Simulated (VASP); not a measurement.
**Dynamics of CsGdMnSe3 at finite temperature**

Wanted: temperature, pressure and structure of CsGdMnSe3 along a short trajectory. The start is a cell from a database of measured crystal structures.

Method: PBE, spin-polarised from a ferromagnetic start, 4f electrons in the core; plane waves and PAW (Gd_3, Cs_sv, Se, Mn), in VASP 6.6.1.

## (1) Set-up

The structure is orthorhombic, space group Cmcm (No. 63). Conventional cell: a = 4.236 Å, b = 15.761 Å, c = 11.138 Å, α = 90.00°, β = 90.00°, γ = 90.00°. Gd has 6 Se at 2.91 Å nearest. Nearest to Cs lie 8 Se at 3.61 to 3.89 Å. Se has 2 Mn at 2.59 Å and 2 Gd at 2.91 Å and 2 Cs at 3.61 Å nearest. Nearest to Se lie 1 Mn at 2.50 Å and 2 Gd at 2.91 Å and 3 Cs at 3.75 to 3.89 Å. Nearest to Mn lie 4 Se at 2.50 to 2.59 Å. Farther neighbours and most contacts between anions are not listed.

## (2) Relax the host

The later steps need the crystal at this functional's own lattice; a raised cutoff keeps the stress reliable while the cell changes.

The input, INCAR:

```
SYSTEM = CsGdMnSe3
PREC = Normal
ENCUT = 360
EDIFF = 1E-05
NELM = 120
ISMEAR = 0
SIGMA = 0.1
LREAL = Auto
ALGO = Normal
GGA = PE
NBANDS = 66
ISPIN = 2
MAGMOM = 0 0 0 0 0 0 0 0 0 0 4 4
LASPH = .TRUE.
LMAXMIX = 6
LORBIT = 11
LWAVE = .FALSE.
LCHARG = .FALSE.
KPAR = 4
IBRION = 2
NSW = 40
ISIF = 3
EDIFFG = -0.03
POTIM = 0.4
```

The input, POSCAR:

```
CsGdMnSe3
1.0
    2.1177500000     -7.8805000000      0.0000000000
    2.1177500000      7.8805000000      0.0000000000
    0.0000000000      0.0000000000     11.1380000000
Gd Cs Se Mn
2 2 6 2
Direct
    0.0000000000      0.0000000000      0.0000000000
    0.0000000000      0.0000000000      0.5000000000
    0.7399200000      0.2600800000      0.2500000000
    0.2600800000      0.7399200000      0.7500000000
    0.0541000000      0.9459000000      0.2500000000
    0.9459000000      0.0541000000      0.7500000000
    0.6199700000      0.3800300000      0.9443500000
    0.3800300000      0.6199700000      0.4443500000
    0.3800300000      0.6199700000      0.0556500000
    0.6199700000      0.3800300000      0.5556500000
    0.4599400000      0.5400600000      0.2500000000
    0.5400600000      0.4599400000      0.7500000000
```

The input, KPOINTS:

```
Automatic mesh
0
Gamma
4 4 2
0 0 0
```

The projector-augmented-wave data sets are Gd_3, Cs_sv, Se and Mn (PBE family, release 64).

Launch:

```console
> mpirun -np 4 vasp_std
```

Log:

```text
[banner, memory and clock lines left out]
running    4 mpi-ranks, on    1 nodes
 distrk:  each k-point on    1 cores,    4 groups
 distr:  one band on    1 cores,    1 groups

 POSCAR found type information on POSCAR GdCsSeMn
 POSCAR found :  4 types and      12 ions
 LDA part: xc-table for (Slater+PW92), standard interpolation
 POSCAR, INCAR and KPOINTS ok, starting setup
 FFT: planning ... GRIDC
 FFT: planning ... GRID_SOFT
 FFT: planning ... GRID
 WAVECAR not read
 entering main loop
       N       E                     dE             d eps       ncg     rms          rms(c)
DAV:   1     0.543634678705E+03    0.54363E+03   -0.26542E+04  3696   0.849E+02
DAV:   2    -0.245710661043E+01   -0.54609E+03   -0.50973E+03  3874   0.234E+02
DAV:   3    -0.666545580917E+02   -0.64197E+02   -0.61870E+02  4968   0.873E+01
DAV:   4    -0.703600153927E+02   -0.37055E+01   -0.36716E+01  5656   0.270E+01
DAV:   5    -0.704577523592E+02   -0.97737E-01   -0.97517E-01  5096   0.314E+00    0.377E+01
DAV:   6    -0.756405720891E+02   -0.51828E+01   -0.52760E+01  5468   0.553E+01    0.552E+01
DAV:   7    -0.657265266341E+02    0.99140E+01   -0.54968E+01  5504   0.745E+01    0.235E+01
DAV:   8    -0.674599074691E+02   -0.17334E+01   -0.75850E+00  5120   0.851E+00    0.127E+01
DAV:   9    -0.665166432686E+02    0.94326E+00   -0.91355E-01  5504   0.831E+00    0.671E+00
DAV:  10    -0.661514641294E+02    0.36518E+00   -0.49944E-01  5720   0.503E+00    0.446E+00
DAV:  11    -0.660010536270E+02    0.15041E+00   -0.18972E-01  5704   0.493E+00    0.238E+00
DAV:  12    -0.659440773446E+02    0.56976E-01   -0.12067E-01  5744   0.297E+00    0.113E+00
DAV:  13    -0.659313663731E+02    0.12711E-01   -0.21705E-02  5872   0.172E+00    0.497E-01
DAV:  14    -0.659298781974E+02    0.14882E-02   -0.17340E-02  5654   0.132E+00    0.170E-01
DAV:  15    -0.659309666761E+02   -0.10885E-02   -0.46281E-03  5680   0.325E-01    0.201E-01
DAV:  16    -0.659306649512E+02    0.30172E-03   -0.56805E-04  5340   0.298E-01    0.725E-02
DAV:  17    -0.659306154975E+02    0.49454E-04   -0.48854E-04  5376   0.167E-01    0.294E-02
DAV:  18    -0.659306234468E+02   -0.79493E-05   -0.56477E-05  4400   0.343E-02
   1 F= -.65930623E+02 E0= -.65930618E+02  d E =-.659306E+02  mag=     9.9997
 curvature:   0.00 expect dE= 0.000E+00 dE for cont linesearch  0.000E+00
 trial: gam= 0.00000 g(F)=  0.615E-02 g(S)=  0.253E-01 ort = 0.000E+00 (trialstep = 0.100E+01)
 search vector abs. value=  0.314E-01
 bond charge predicted
       N       E                     dE             d eps       ncg     rms          rms(c)
DAV:   1    -0.660253587538E+02   -0.94743E-01   -0.22026E+00  4958   0.772E+00    0.229E+00
DAV:   2    -0.659712528488E+02    0.54106E-01   -0.17856E-01  5254   0.472E+00    0.213E+00
DAV:   3    -0.659609236733E+02    0.10329E-01   -0.14684E-02  5532   0.152E+00    0.520E-01
DAV:   4    -0.659542365604E+02    0.66871E-02   -0.18092E-02  5458   0.871E-01    0.325E-01
DAV:   5    -0.659525923490E+02    0.16442E-02   -0.52040E-03  5488   0.704E-01    0.211E-01
DAV:   6    -0.659525282423E+02    0.64107E-04   -0.53333E-04  5810   0.151E-01    0.154E-01
DAV:   7    -0.659525137863E+02    0.14456E-04   -0.11344E-04  5528   0.936E-02    0.912E-02
DAV:   8    -0.659525137417E+02    0.44543E-07   -0.29282E-05  4404   0.367E-02
   2 F= -.65952514E+02 E0= -.65952511E+02  d E =-.218903E-01  mag=    10.0000
[... from here on, the cycles between the ionic steps are left out ...]
   3 F= -.65956418E+02 E0= -.65956417E+02  d E =-.257949E-01  mag=    10.0000
   4 F= -.65965555E+02 E0= -.65965553E+02  d E =-.913693E-02  mag=    10.0000
   5 F= -.65969421E+02 E0= -.65969416E+02  d E =-.130023E-01  mag=    10.0000
   6 F= -.65975585E+02 E0= -.65975579E+02  d E =-.616427E-02  mag=    10.0000
   7 F= -.65978670E+02 E0= -.65978664E+02  d E =-.924950E-02  mag=     9.9999
   8 F= -.65978661E+02 E0= -.65978654E+02  d E =-.924010E-02  mag=     9.9999
   9 F= -.65979708E+02 E0= -.65979702E+02  d E =-.104766E-02  mag=     9.9999
  10 F= -.65980544E+02 E0= -.65980538E+02  d E =-.188340E-02  mag=     9.9999
  11 F= -.65981486E+02 E0= -.65981481E+02  d E =-.942046E-03  mag=    10.0000
  12 F= -.65982385E+02 E0= -.65982381E+02  d E =-.184116E-02  mag=    10.0000
  13 F= -.65983248E+02 E0= -.65983244E+02  d E =-.863147E-03  mag=    10.0000
  14 F= -.65983431E+02 E0= -.65983426E+02  d E =-.104572E-02  mag=    10.0000
  15 F= -.65983887E+02 E0= -.65983882E+02  d E =-.150145E-02  mag=    10.0000
  16 F= -.65984406E+02 E0= -.65984402E+02  d E =-.519287E-03  mag=    10.0000
  17 F= -.65985124E+02 E0= -.65985121E+02  d E =-.123722E-02  mag=    10.0000
  18 F= -.65985141E+02 E0= -.65985138E+02  d E =-.125465E-02  mag=    10.0000
  19 F= -.65985074E+02 E0= -.65985071E+02  d E =-.118689E-02  mag=    10.0000
  20 F= -.65985372E+02 E0= -.65985369E+02  d E =-.298749E-03  mag=    10.0000
 ZBRENT: can't locate minimum, use default step
 trial-energy change:   -0.000299  1 .order   -0.000326   -0.000347   -0.000305
 step:   3.4656(harm=  7.2787)  dis= 0.00681  next Energy=   -65.986530 (dE=-0.146E-02)
 bond charge predicted
       N       E                     dE             d eps       ncg     rms          rms(c)
DAV:   1    -0.659825260624E+02    0.28536E-02   -0.35645E-01  3698   0.175E+00    0.485E-01
DAV:   2    -0.659852511621E+02   -0.27251E-02   -0.14511E-02  5064   0.514E-01    0.273E-01
DAV:   3    -0.659859481867E+02   -0.69702E-03   -0.89673E-04  5316   0.175E-01    0.872E-02
DAV:   4    -0.659858806842E+02    0.67503E-04   -0.99957E-05  4612   0.324E-02    0.547E-02
DAV:   5    -0.659858420003E+02    0.38684E-04   -0.73190E-05  5096   0.278E-02    0.281E-02
DAV:   6    -0.659858369380E+02    0.50623E-05   -0.15961E-05  2940   0.150E-02
  21 F= -.65985837E+02 E0= -.65985833E+02  d E =-.763261E-03  mag=    10.0000
 curvature:  -4.89 expect dE=-0.695E-03 dE for cont linesearch -0.867E-04
 trial: gam=-0.13244 g(F)=  0.927E-04 g(S)=  0.495E-04 ort = 0.121E-03 (trialstep = 0.139E+01)
 search vector abs. value=  0.125E-03
 reached required accuracy - stopping structural energy minimisation
```

Run time: 15 min. Hardware: 4 MPI ranks of Intel Xeon 6975P-C (Granite Rapids), shared host; peak memory 2.1 GiB; 57 min of CPU time.

The logs omit lines about the potential files and the build; timing stands in the text.

Parts of OUTCAR (step 2):

```text
ion  position               nearest neighbor table
   1  0.000  0.000  0.000-   7 2.91   9 2.91   7 2.91   9 2.91   5 2.91   6 2.91
   2  0.000  0.000  0.500-  10 2.91   8 2.91  10 2.91   8 2.91   5 2.91   6 2.91
   3  0.740  0.260  0.250-
   4  0.260  0.740  0.750-
   5  0.054  0.946  0.250-  11 2.59  11 2.59   2 2.91   1 2.91
   6  0.946  0.054  0.750-  12 2.59  12 2.59   2 2.91   1 2.91
   7  0.620  0.380  0.944-  12 2.50   1 2.91   1 2.91
   8  0.380  0.620  0.444-  11 2.50   2 2.91   2 2.91
   9  0.380  0.620  0.056-  11 2.50   1 2.91   1 2.91
  10  0.620  0.380  0.556-  12 2.50   2 2.91   2 2.91
  11  0.460  0.540  0.250-   8 2.50   9 2.50   5 2.59   5 2.59
  12  0.540  0.460  0.750-   7 2.50  10 2.50   6 2.59   6 2.59

  LATTYP: Found a base centered orthorhombic cell.
 ALAT       =     4.2355000000
 B/A-ratio  =     3.7211663322
 C/A-ratio  =     2.6296777240

 Subroutine GETGRP returns: Found  8 space group operations
 (whereof  4 operations were pure point group operations)

The static configuration has the point symmetry C_2h.
 The point group associated with its full space group is D_2h.

 Found     14 irreducible k-points:

   k-points           NKPTS =     14   k-points in BZ     NKDIM =     14   number of bands    NBANDS=     66

   dimension x,y,z NGX =    40 NGY =   40 NGZ =   54
   dimension x,y,z NGXF=    80 NGYF=   80 NGZF=  108

   ENCUT  =  360.0 eV  26.46 Ry    5.14 a.u.  12.62 12.62 17.23*2*pi/ulx,y,z

   NELECT =      86.0000    total number of electrons

 k-points in reciprocal lattice and weights: Automatic mesh
   0.00000000  0.00000000  0.00000000       0.031
   0.25000000  0.00000000  0.00000000       0.125
   0.50000000  0.00000000  0.00000000       0.062
   0.25000000  0.25000000  0.00000000       0.062
   0.50000000  0.25000000  0.00000000       0.125
  -0.25000000  0.25000000  0.00000000       0.062
   0.50000000  0.50000000  0.00000000       0.031
   0.00000000  0.00000000  0.50000000       0.031
   0.25000000  0.00000000  0.50000000       0.125
[...]
-0.25000000  0.25000000  0.50000000       0.062
   0.50000000  0.50000000  0.50000000       0.031

 average (electrostatic) potential at core
       1 -37.8568       2 -37.8568       3 -49.3092       4 -49.3092       5 -55.7906
       6 -55.7906       7 -55.3185       8 -55.3185       9 -55.3185      10 -55.3185
      11 -47.7359      12 -47.7359

 E-fermi :   2.2451

 spin component 1
 k-point     1 :       0.0000    0.0000    0.0000
  band No.  band energies     occupation
    ...
     44       1.3847      1.00000
     45       1.4469      1.00000
     46       1.8106      1.00000
     47       1.8611      1.00000
     48       2.0033      0.99969
     49       3.8475      0.00000
     50       4.0643      0.00000
     51       4.1137      0.00000
     52       4.6725      0.00000
     53       4.9941      0.00000
    ...

 k-point     2 :       0.2500    0.0000    0.0000
  band No.  band energies     occupation
    ...
     44       1.0073      1.00000
     45       1.2390      1.00000
     46       1.2952      1.00000
     47       1.4700      1.00000
     48       1.6017      1.00000
     49       4.6200      0.00000
     50       4.6331      0.00000
     51       4.6768      0.00000
     52       4.8107      0.00000
     53       5.0228      0.00000
    ...

 k-point     3 :       0.5000    0.0000    0.0000
  band No.  band energies     occupation
    ...
     44       0.8912      1.00000
     45       1.0053      1.00000
     46       1.2002      1.00000
     47       1.3964      1.00000
     48       1.5281      1.00000
     49       4.0828      0.00000
     50       4.4036      0.00000
     51       4.7564      0.00000
     52       5.0427      0.00000
     53       5.6041      0.00000
    ...

 k-point     4 :       0.2500    0.2500    0.0000
  band No.  band energies     occupation
    ...
     44       0.9113      1.00000
     45       1.0066      1.00000
     46       1.2051      1.00000
     47       1.3742      1.00000
     48       1.5270      1.00000
     49       4.0808      0.00000
     50       4.4022      0.00000
     51       4.7548      0.00000
     52       5.0590      0.00000
     53       5.6296      0.00000
    ...

 k-point     5 :       0.5000    0.2500    0.0000
  band No.  band energies     occupation
    ...
     44       1.0314      1.00000
     45       1.2913      1.00000
     46       1.4008      1.00000
     47       1.4639      1.00000
     48       1.5803      1.00000
     49       4.5770      0.00000
     50       4.6304      0.00000
     51       4.6416      0.00000
     52       4.8007      0.00000
     53       5.0312      0.00000
    ...

 k-point     6 :      -0.2500    0.2500    0.0000
  band No.  band energies     occupation
    ...
     44       1.3571      1.00000
     45       1.5032      1.00000
     46       1.5855      1.00000
     47       1.8356      1.00000
     48       1.9751      0.99993
     49       3.7888      0.00000
     50       4.0387      0.00000
     51       4.4812      0.00000
     52       4.6722      0.00000
     53       4.9574      0.00000
    ...

  Total       -0.0668920      0.0137149     -0.1035040      0.0000000      0.0000000      0.0000000
  in kB       -0.2775144      0.0568991     -0.4294067      0.0000000      0.0000000      0.0000000
  external PRESSURE =      -0.2166740 kB  Pullay stress =       0.0000000 kB

  energy-cutoff  :      360.00
  volume of cell :      386.19
      direct lattice vectors                 reciprocal lattice vectors
     2.132672391 -8.110379436 -0.000000000     0.234447636 -0.061649397  0.000000000
     2.132672391  8.110379436  0.000000000     0.234447636  0.061649397 -0.000000000
     0.000000000  0.000000000 11.163586279     0.000000000 -0.000000000  0.089576949

 POSITION                                       TOTAL-FORCE (eV/Angst)
 -----------------------------------------------------------------------------------
      0.00000     -0.00000      0.00000         0.000000      0.000000     -0.000000
      0.00000     -0.00000      5.58179         0.000000      0.000000     -0.000000
      2.13267     -3.92128      2.79090         0.000000     -0.020766     -0.000000
      2.13267      3.92128      8.37269         0.000000      0.020766      0.000000
      2.13267      7.21024      2.79090         0.000000      0.024409      0.000000
      2.13267     -7.21024      8.37269         0.000000     -0.024409     -0.000000
      2.13267     -1.87907     10.48802         0.000000     -0.002753     -0.007967
      2.13267      1.87907      4.90623         0.000000      0.002753     -0.007967
      2.13267      1.87907      0.67556         0.000000      0.002753      0.007967
      2.13267     -1.87907      6.25736         0.000000     -0.002753      0.007967
      2.13267      0.57829      2.79090         0.000000      0.005640      0.000000
      2.13267     -0.57829      8.37269         0.000000     -0.005640     -0.000000
 -----------------------------------------------------------------------------------
    total drift:                               -0.000000      0.000000      0.000000

  FREE ENERGIE OF THE ION-ELECTRON SYSTEM (eV)
  ---------------------------------------------------
  free  energy   TOTEN  =       -65.9858369380 eV

  energy  without entropy=      -65.9858290618  energy(sigma->0) =      -65.98583300

 reached required accuracy - stopping structural energy minimisation

 total charge
# of ion       s       p       d       tot
------------------------------------------
    1        0.227   6.397   1.002   7.627
    2        0.227   6.397   1.002   7.627
    3        1.844   4.707   0.030   6.581
    4        1.844   4.707   0.030   6.581
    5        1.439   2.442   0.020   3.901
    6        1.439   2.442   0.020   3.901
    7        1.443   2.428   0.016   3.887
    8        1.443   2.428   0.016   3.887
    9        1.443   2.428   0.016   3.887
   10        1.443   2.428   0.016   3.887
   11        0.270   0.268   4.912   5.449
   12        0.270   0.268   4.912   5.449
--------------------------------------------------
tot         13.332  37.337  11.993  62.662

 magnetization (x)
# of ion       s       p       d       tot
------------------------------------------
    1        0.002   0.004   0.069   0.075
    2        0.002   0.004   0.069   0.075
    3        0.001   0.002   0.002   0.005
    4        0.001   0.002   0.002   0.005
    5        0.005   0.053   0.009   0.066
    6        0.005   0.053   0.009   0.066
    7        0.002   0.048   0.004   0.055
    8        0.002   0.048   0.004   0.055
    9        0.002   0.048   0.004   0.055
   10        0.002   0.048   0.004   0.055
   11        0.040   0.053   4.034   4.127
   12        0.040   0.053   4.034   4.127
--------------------------------------------------
tot          0.103   0.415   8.246   8.764

[... 6 further parts left out ...]
```

The data set Gd_3 holds the 4f electrons frozen in the core, so no f bands or f moments appear. The magnetic state follows from one typed start and may not be the lowest. The gap is read on the k-mesh alone, so it is an upper bound where the band edges lie off the mesh. The data set Mn keeps the semicore shell frozen, which is cheaper and a little less accurate. The run keeps the 8 symmetry operations of its start, so it cannot find a distortion of lower symmetry.

The steps of the relaxation:

| step | energy less that of the first step (eV) | largest force (eV/Å) | pressure (GPa) | volume (Å³) |
| --- | --- | --- | --- | --- |
| 1 | 0.0000 | 0.1860 | 0.58 | 371.76 |
| 2 | -0.0219 | 0.1878 | 0.12 | 376.62 |
| 3 | -0.0258 | 0.2101 | -0.15 | 379.77 |
| 4 | -0.0349 | 0.1348 | -0.04 | 379.89 |
| 5 | -0.0388 | 0.1256 | 0.21 | 380.06 |
| 6 | -0.0450 | 0.0981 | 0.11 | 382.20 |
| 7 | -0.0480 | 0.0672 | 0.00 | 384.98 |
| 8 | -0.0480 | 0.0707 | -0.02 | 385.43 |
| 9 | -0.0491 | 0.0559 | -0.02 | 385.17 |
| 10 | -0.0499 | 0.0309 | 0.02 | 384.61 |
| 11 | -0.0509 | 0.0394 | 0.01 | 384.60 |
| 12 | -0.0518 | 0.0433 | -0.01 | 384.58 |
| 13 | -0.0526 | 0.0336 | 0.05 | 384.33 |
| 14 | -0.0528 | 0.0410 | 0.18 | 383.59 |
| 15 | -0.0533 | 0.0253 | 0.11 | 383.93 |
| 16 | -0.0538 | 0.0262 | 0.09 | 384.25 |
| 17 | -0.0545 | 0.0356 | 0.01 | 385.21 |
| 18 | -0.0545 | 0.0451 | 0.02 | 385.43 |
| 19 | -0.0545 | 0.0457 | 0.00 | 385.67 |
| 20 | -0.0547 | 0.0399 | 0.00 | 385.80 |
| 21 | -0.0552 | 0.0244 | -0.02 | 386.19 |

| conventional cell, symmetrised | before | after | change |
| --- | --- | --- | --- |
| a (Å) | 4.236 | 4.265 | +0.7 % |
| b (Å) | 15.761 | 16.221 | +2.9 % |
| c (Å) | 11.138 | 11.164 | +0.2 % |
| volume (Å³/atom) | 30.98 | 32.18 | +3.9 % |

The atoms that moved most (Å, as changes of fractional coordinates times the final cell):

| atom | dx | dy | dz | length |
| --- | --- | --- | --- | --- |
| Se7 | 0.000 | 0.067 | -0.054 | 0.086 |
| Se10 | 0.000 | 0.067 | 0.054 | 0.086 |
| Se8 | 0.000 | -0.067 | -0.054 | 0.086 |
| Se9 | 0.000 | -0.067 | 0.054 | 0.086 |
| Mn12 | 0.000 | 0.072 | 0.000 | 0.072 |
| Mn11 | 0.000 | -0.072 | 0.000 | 0.072 |
| Cs3 | 0.000 | -0.030 | 0.000 | 0.030 |
| Cs4 | 0.000 | 0.030 | 0.000 | 0.030 |

Final coordinates:

```xyz
12
Lattice="2.1327 -8.1104 0.0000 2.1327 8.1104 0.0000 0.0000 0.0000 11.1636" Properties=species:S:1:pos:R:3 pbc="T T T"
Gd    0.0000    0.0000    0.0000
Gd    0.0000    0.0000    5.5818
Cs    2.1327   -3.9213    2.7909
Cs    2.1327    3.9213    8.3727
Se    2.1327    7.2102    2.7909
Se    2.1327   -7.2102    8.3727
Se    2.1327   -1.8791   10.4880
Se    2.1327    1.8791    4.9062
Se    2.1327    1.8791    0.6756
Se    2.1327   -1.8791    6.2574
Mn    2.1327    0.5783    2.7909
Mn    2.1327   -0.5783    8.3727
```

Numbers from this step:

```
electronic cycles                                 : 144
electrons                                         : 86
free energy (TOTEN)                               : -65.9858 eV
Fermi energy                                      : 2.245 eV
moment of the cell, from the last line of the log : 10 μB
metallic                                          : no
gap on the k-mesh                                 : 0.5006 eV
least direct gap on the k-mesh                    : 0.9567 eV
```

Spin moment in the PAW sphere by atom:

| atom | spin moment in the PAW sphere (μB) |
| --- | --- |
| Gd1 | 0.07 |
| Gd2 | 0.07 |
| Cs3 | 0.01 |
| Cs4 | 0.01 |
| Se5 | 0.07 |
| Se6 | 0.07 |
| Se7 | 0.06 |
| Se8 | 0.06 |
| Se9 | 0.06 |
| Se10 | 0.06 |
| Mn11 | 4.13 |
| Mn12 | 4.13 |

The run ended after 21 ionic steps, 0.055 eV below its first step, once forces and stress met EDIFFG = -0.03.

[end of part 1 of 3]

[Lines on the potential files, build, host, timing and source positions are cut from VASP's logs without a mark.]

[Logs are printed without paths, hosts, clocks, repeated set-up lines and the standing remarks that a program may print on its own settings, such as how far it seeks lower states.]

[Hosts, paths, dates, database ids (printed as entryN), source tags and the programs' standing remarks are cut or masked in the printed files.]

[Runs that stopped without an error message from VASP are left out.]
